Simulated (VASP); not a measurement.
A run of VASP 6.6.1 is set up as follows.

The input INCAR:

```
SYSTEM = CrNi3
PREC = Accurate
ENCUT = 520
EDIFF = 1E-6
ISMEAR = 1
SIGMA = 0.05
LREAL = .FALSE.
LASPH = .TRUE.
NELM = 150
ALGO = Normal
ISIF = 2
LWAVE = .FALSE.
LCHARG = .TRUE.
ISPIN = 2
MAGMOM = 3 1.5 1.5 1.5
LORBIT = 11
LMAXMIX = 4
GGA = PS
IVDW = 12
LELF = .TRUE.
LVHAR = .TRUE.
NBANDS = 33
```

KPOINTS

```
Automatic mesh
0
Gamma
  5 5 5
  0.5 0.5 0.5
```

The input POSCAR:

```
CrNi3
1.0
    3.5445650000      0.0000000000      0.0000000000
    0.0000000000      3.5445650000      0.0000000000
    0.0000000000      0.0000000000      3.5445650000
Cr Ni
1 3
Direct
    0.0000000000      0.0000000000      0.0000000000
    0.0000000000      0.5000000000      0.5000000000
    0.5000000000      0.5000000000      0.0000000000
    0.5000000000      0.0000000000      0.5000000000
```

Potentials or basis: VASP PAW PBE potentials, release 64 (Cr_pv, Ni).

Command:

```sh
$ cat potpaw_PBE.64/Cr_pv/POTCAR potpaw_PBE.64/Ni/POTCAR > POTCAR
$ mpirun -np 1 vasp_std > vasp.out
```

(1) What does it give for the net moment?

(2) Estimate the dispersion energy per atom.

(3) Estimate the site moments.

(4) What does it give for the pressure?

Answers

(1) 2.09 μB per cell.

(2) -0.424 eV.

(3) Cr +2.14; Ni -0.04 μB.

(4) -14.8 GPa.

Caveat: three body term missing; the PAW data sets were made with another functional, which shifts forces and pressure a little; pairwise dispersion overbinds metals, which lowers pressure and volume.

Cost: the PBEsol+D3(BJ) single point behind this (4 atoms in its input) took 26 s of wall time on one MPI rank of Intel Xeon 6975P-C (Granite Rapids). The host was shared with other jobs.
